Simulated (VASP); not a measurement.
# Sr3BiN (Pm-3m) in VASP: settings compared

Aim: see how the results for Sr3BiN move with the level of theory and the settings. Levels: r2SCAN, r2SCAN+rVV10. Tasks: single point.

Program: VASP 6.6.1. These are calculated values, not measurements. Logs are shortened: lines on timing, memory, paths and dates and some standing lists are left out, and cuts for length are marked.

### Step 1. The cell of the first run

Symmetry: Pm-3m, No. 221, cubic system. The conventional cell has a = 5.225 Å, b = 5.225 Å, c = 5.225 Å, α = 90.00°, β = 90.00°, γ = 90.00°. Sr (site symmetry 4/mmm) has 2 N at 2.61 Å within 3.4 Å. Within 4.9 Å of Bi (site symmetry m-3m) lie 12 Sr at 3.69 Å and 8 N at 4.52 Å. N (site symmetry m-3m) has 6 Sr at 2.61 Å within 3.4 Å.

### Step 2. Single point, r2SCAN

POSCAR reads:

```
Sr3BiN
1.0
    5.2249080573      0.0000000000      0.0000000000
    0.0000000000      5.2249080573      0.0000000000
    0.0000000000      0.0000000000      5.2249080573
Sr Bi N
3 1 1
Direct
    0.5000000000      0.5000000000      0.0000000000
    0.0000000000      0.5000000000      0.5000000000
    0.5000000000      0.0000000000      0.5000000000
    0.0000000000      0.0000000000      0.0000000000
    0.5000000000      0.5000000000      0.5000000000
```

INCAR.step1 reads:

```
PREC     = Accurate       # precision mode
ENCUT    = 520            # plane-wave cutoff, eV
ISMEAR   = 0              # smearing method
SIGMA    = 0.01           # smearing width, eV
LREAL    = False          # projectors in reciprocal space
LASPH    = True           # aspherical terms in the spheres
NELM     = 80             # most SCF steps
NBANDS   = 33             # bands
GGA      = PE             # functional
ALGO     = Normal         # electronic algorithm
EDIFF    = 1E-4           # SCF threshold, eV
LWAVE    = True           # write WAVECAR
LCHARG   = False          # write CHGCAR
```

INCAR.step2 reads:

```
PREC     = Accurate       # precision mode
ENCUT    = 520            # plane-wave cutoff, eV
EDIFF    = 1E-7           # SCF threshold, eV
ISMEAR   = 0              # smearing method
SIGMA    = 0.01           # smearing width, eV
LREAL    = False          # projectors in reciprocal space
LASPH    = True           # aspherical terms in the spheres
NELM     = 80             # most SCF steps
ALGO     = Normal         # electronic algorithm
ISIF     = 2              # what is computed and relaxed
LWAVE    = False          # write WAVECAR
LCHARG   = False          # write CHGCAR
METAGGA  = R2SCAN         # meta-GGA
LMIXTAU  = True         
NBANDS   = 33             # bands
ISTART   = 1
```

KPOINTS reads:

```
regular mesh
0
Gamma
  5 5 5
```

Potentials or basis: VASP PAW PBE potentials, release 64 (Sr_sv, Bi_d, N).

Command:

```bash
$ cat potpaw_PBE.64/Sr_sv/POTCAR potpaw_PBE.64/Bi_d/POTCAR potpaw_PBE.64/N/POTCAR > POTCAR
$ cp INCAR.step1 INCAR
$ mpirun -np 1 vasp_std > vasp.out
$ cp INCAR.step2 INCAR
$ mpirun -np 1 vasp_std > vasp.out
```

OUTCAR:

```text
PREC = Accurate
   ENCUT = 520
   EDIFF = 1E-7
   ISMEAR = 0
   LREAL = False
   LASPH = True
   NELM = 80
   ISIF = 2
   METAGGA = R2SCAN
   ISTART = 1

 ion  position               nearest neighbor table
   1  0.500  0.500  0.000-   5 2.61   5 2.61   4 3.69   2 3.69   2 3.69   3 3.69   3 3.69   3 3.69
                             4 3.69   3 3.69   2 3.69   4 3.69   2 3.69   4 3.69
   2  0.000  0.500  0.500-   5 2.61   5 2.61   4 3.69   1 3.69   1 3.69   4 3.69   3 3.69   4 3.69
                             4 3.69   1 3.69   3 3.69   3 3.69   1 3.69   3 3.69
   3  0.500  0.000  0.500-   5 2.61   5 2.61   4 3.69   1 3.69   1 3.69   4 3.69   1 3.69   2 3.69
                             2 3.69   1 3.69   2 3.69   4 3.69   4 3.69   2 3.69
   4  0.000  0.000  0.000-   1 3.69   2 3.69   3 3.69   2 3.69   3 3.69   1 3.69   2 3.69   2 3.69
                             1 3.69   3 3.69   3 3.69   1 3.69
   5  0.500  0.500  0.500-   1 2.61   2 2.61   3 2.61   1 2.61   3 2.61   2 2.61

  LATTYP: Found a simple cubic cell.
 ALAT       =     5.2249080573

  Lattice vectors:

 A1 = (   5.2249080573,   0.0000000000,   0.0000000000)
 A2 = (   0.0000000000,   5.2249080573,   0.0000000000)
 A3 = (   0.0000000000,   0.0000000000,   5.2249080573)

Analysis of symmetry for initial positions (statically):
=====================================================================
 Subroutine PRICEL returns:
 Original cell was already a primitive cell.

 Routine SETGRP: Setting up the symmetry group for a
 simple cubic supercell.

 Subroutine GETGRP returns: Found 48 space group operations
 (whereof 48 operations were pure point group operations)
 out of a pool of 48 trial point group operations.

The static configuration has the point symmetry O_h .

Analysis of symmetry for dynamics (positions and initial velocities):
=====================================================================
 Subroutine PRICEL returns:
 Original cell was already a primitive cell.

 Routine SETGRP: Setting up the symmetry group for a
 simple cubic supercell.

 Subroutine GETGRP returns: Found 48 space group operations
 (whereof 48 operations were pure point group operations)
 out of a pool of 48 trial point group operations.

The dynamic configuration has the point symmetry O_h .

 Subroutine INISYM returns: Found 48 space group operations
 (whereof 48 operations are pure point group operations),
 and found     1 'primitive' translations

----------------------------------------------------------------------------------------

                                     Primitive cell

  volume of cell :     142.6382

  direct lattice vectors                    reciprocal lattice vectors
     5.224908057  0.000000000  0.000000000     0.191390928  0.000000000  0.000000000
     0.000000000  5.224908057  0.000000000     0.000000000  0.191390928  0.000000000
     0.000000000  0.000000000  5.224908057     0.000000000  0.000000000  0.191390928

  length of vectors
     5.224908057  5.224908057  5.224908057     0.191390928  0.191390928  0.191390928

  position of ions in fractional coordinates (direct lattice)
     0.500000000  0.500000000  0.000000000
     0.000000000  0.500000000  0.500000000
     0.500000000  0.000000000  0.500000000
     0.000000000  0.000000000  0.000000000
     0.500000000  0.500000000  0.500000000

  ion indices of the primitive-cell ions
   primitive index   ion index
                 1           1
                 2           2
                 3           3
                 4           4
                 5           5

----------------------------------------------------------------------------------------

 KPOINTS: regular mesh

Automatic generation of k-mesh.
 Grid dimensions read from file:
 generate k-points for:    5    5    5

 Generating k-lattice:

  Cartesian coordinates                     Fractional coordinates (reciprocal lattice)
     0.038278186  0.000000000  0.000000000     0.200000000  0.000000000  0.000000000
     0.000000000  0.038278186  0.000000000     0.000000000  0.200000000  0.000000000
     0.000000000  0.000000000  0.038278186     0.000000000  0.000000000  0.200000000

  Length of vectors
     0.038278186  0.038278186  0.038278186

  Shift w.r.t. Gamma in fractional coordinates (k-lattice)
     0.000000000  0.000000000  0.000000000

 Subroutine IBZKPT returns following result:
 ===========================================

 Found     10 irreducible k-points:

 Following reciprocal coordinates:
            Coordinates               Weight
  0.000000  0.000000  0.000000      1.000000
  0.200000  0.000000  0.000000      6.000000
  0.400000  0.000000  0.000000      6.000000
  0.200000  0.200000  0.000000     12.000000
  0.400000  0.200000  0.000000     24.000000
  0.400000  0.400000  0.000000     12.000000
  0.200000  0.200000  0.200000      8.000000
  0.400000  0.200000  0.200000     24.000000
  0.400000  0.400000  0.200000     24.000000
  0.400000  0.400000  0.400000      8.000000
   k-points           NKPTS =     10   k-points in BZ     NKDIM =     10   number of bands    NBANDS=     33
   number of dos      NEDOS =    301   number of ions     NIONS =      5
   total plane-waves  NPLWV =  64000
   dimension x,y,z NGX =    40 NGY =   40 NGZ =   40
   dimension x,y,z NGXF=    80 NGYF=   80 NGZF=   80
   ions per type =               3   1   1
   NGX,Y,Z   is equivalent  to a cutoff of  12.73, 12.73, 12.73 a.u.
   NGXF,Y,Z  is equivalent  to a cutoff of  25.45, 25.45, 25.45 a.u.
 SYSTEM =  unknown system
   PREC   = accura    normal or accurate (medium, high low for compatibility)
   ISTART =      1    job   : 0-new  1-cont  2-samecut
   ICHARG =      0    charge: 1-file 2-atom 10-const
   ISPIN  =      1    spin polarized calculation?
   LNONCOLLINEAR =      F non collinear calculations
   LSORBIT =      F    spin-orbit coupling
   LASPH  =      T    aspherical Exc in radial PAW
   ENCUT  =  520.0 eV  38.22 Ry    6.18 a.u.   9.71  9.71  9.71*2*pi/ulx,y,z
   NELM   =     80;   NELMIN=  2; NELMDL=  0     # of ELM steps
   EDIFF  = 0.1E-06   stopping-criterion for ELM
   LREAL  =      F    real-space projection
   EDIFFG = 0.1E-05   stopping-criterion for IOM
   NSW    =      0    number of steps for IOM
   IBRION =     -1    ionic relax: 0-MD 1-quasi-New 2-CG
   NFREE  =      0    steps in history (QN), initial steepest desc. (CG)
   ISIF   =      2    stress and relaxation
   ISYM   =      2    0-nonsym 1-usesym 2-fastsym
   POTIM  = 0.5000    time-step for ionic-motion
   TEBEG  =    0.0;   TEEND  =   0.0 temperature during run
   PSTRESS=    0.0 pullay stress
   NELECT =      50.0000    total number of electrons
   NUPDOWN=      -1.0000    fix difference up-down
   EMIN   =  10.00;   EMAX   =-10.00  energy-range for DOS
   EFERMI =   0.00;   METHOD = LEGACY
   ISMEAR =     0;   SIGMA  =   0.01  broadening in eV -4-tet -1-fermi 0-gaus
   EFERMI_NEDOS =   21; number of points for ismear=-14 and -15
   IALGO  =     38    algorithm
   IMIX   =      4    mixing-type and parameters
     AMIX     =   0.40;   BMIX     =  1.00
     AMIX_MAG =   1.60;   BMIX_MAG =  1.00
  volume/ion in A,a.u.               =      28.53       192.51
  Fermi-wavevector in a.u.,A,eV,Ry     =   1.154302  2.181315 18.128586  1.332414
  Thomas-Fermi vector in A             =   2.290940
   LORBIT       =      0    0 simple, 1 ext, 2 COOP (PROOUT), +10 PAW based schemes
   METAGGA = R2SCAN    functional components
   LHFCALC =     F    Hartree Fock is set to
   AEXX    =    0.0000 exact exchange contribution
   IVDW    =     0    specifies the selected vdW correction
   LEPSILON=     F    determine dielectric tensor
   LRPA    =     F    only Hartree local field effects (RPA)
 non-spin polarized calculation
 Gauss-broadening in eV      SIGMA  =   0.01
  energy-cutoff  :      520.00
  volume of cell :      142.64
 maximum number of plane-waves:      3887
 NGX is ok and might be reduce to    40
   NGX = 19   NGY = 19   NGZ = 19

 number of electron      49.9999991 magnetization

 Free energy of the ion-electron system (eV)
  ---------------------------------------------------
  ext. energy  EPLUGINS =         0.00000000
  ---------------------------------------------------
  free energy    TOTEN  =      -118.33157360 eV

  energy without entropy =     -118.33157360  energy(sigma->0) =     -118.33157360

 E-fermi :   3.8111     XC(G=0):  -9.6949

 val. band max:        3.7554528527   @ k =   0.0000   0.0000   0.0000
 cond. band min:       4.3245388349   @ k =   0.0000   0.0000   0.0000
 fundamental gap:      0.5690859822
 Fermi energy:         3.8111464876

 k-point     1 :       0.0000    0.0000    0.0000
  band No.  band energies     occupation
      1     -32.7514      2.00000
      2     -32.6539      2.00000
      3     -32.6539      2.00000
      4     -18.5665      2.00000
      5     -18.5665      2.00000
      6     -18.5665      2.00000
[... 25 lines left out ...]
     32       8.6440      0.00000
     33       8.6440      0.00000

 k-point     2 :       0.2000    0.0000    0.0000
  band No.  band energies     occupation
      1     -32.7431      2.00000
      2     -32.6619      2.00000
      3     -32.6538      2.00000
      4     -18.5673      2.00000
      5     -18.5673      2.00000
      6     -18.5664      2.00000
[... 25 lines left out ...]
     32       8.1927      0.00000
     33       8.9003      0.00000
[... 250 lines left out ...]
     32       8.2515      0.00000
     33       8.4417      0.00000

 k-point    10 :       0.4000    0.4000    0.4000
  band No.  band energies     occupation
      1     -32.6915      2.00000
      2     -32.6822      2.00000
      3     -32.6822      2.00000
      4     -18.5671      2.00000
      5     -18.5671      2.00000
      6     -18.5671      2.00000
[... 25 lines left out ...]
     32       7.8108      0.00000
     33       8.9946      0.00000

------------------------ aborting loop because EDIFF is reached ----------------------------------------

  FORCE on cell =-STRESS in cart. coord.  units (eV):
  Direction    XX          YY          ZZ          XY          YZ          ZX
  --------------------------------------------------------------------------------------
  -------------------------------------------------------------------------------------
  Total        0.1284314      0.1284314      0.1284314      0.0000000     -0.0000000      0.0000000
  in kB        1.4425994      1.4425994      1.4425994      0.0000000     -0.0000000      0.0000000
  external PRESSURE =       1.4425994 kB  Pullay stress =       0.0000000 kB

 VOLUME and BASIS-vectors are now :
 -----------------------------------------------------------------------------
  energy-cutoff  :      520.00
  volume of cell :      142.64
      direct lattice vectors                 reciprocal lattice vectors
     5.224908057  0.000000000  0.000000000     0.191390928  0.000000000  0.000000000
     0.000000000  5.224908057  0.000000000     0.000000000  0.191390928  0.000000000
     0.000000000  0.000000000  5.224908057     0.000000000  0.000000000  0.191390928

 POSITION                                       TOTAL-FORCE (eV/Angst)
 -----------------------------------------------------------------------------------
      2.61245      2.61245      0.00000         0.000000      0.000000      0.000000
      0.00000      2.61245      2.61245         0.000000      0.000000      0.000000
      2.61245      0.00000      2.61245         0.000000      0.000000      0.000000
      0.00000      0.00000      0.00000         0.000000      0.000000      0.000000
      2.61245      2.61245      2.61245         0.000000      0.000000      0.000000
 -----------------------------------------------------------------------------------
    total drift:                               -0.000000      0.000000     -0.000000

  FREE ENERGIE OF THE ION-ELECTRON SYSTEM (eV)
  ---------------------------------------------------
  free  energy   TOTEN  =      -118.3315736019 eV

  energy  without entropy=     -118.3315736019  energy(sigma->0) =     -118.33157360
```

It took 80 s on 1 thread of Intel Xeon 6975P-C (Granite Rapids), shared host; peak memory 0.27 GiB.

Results:

```yaml
Free_energy: -118.3316 eV
Pressure: 0.1 GPa
Band_gap_on_the_k_mesh: 0.57 eV, direct
```

Caveat: the PAW data sets were made with another functional, which shifts forces and pressure a little; spin-orbit coupling is left out, which moves the levels of the heavy elements. A k mesh can miss the band edges.

(Part 1 of 2 ends here.)
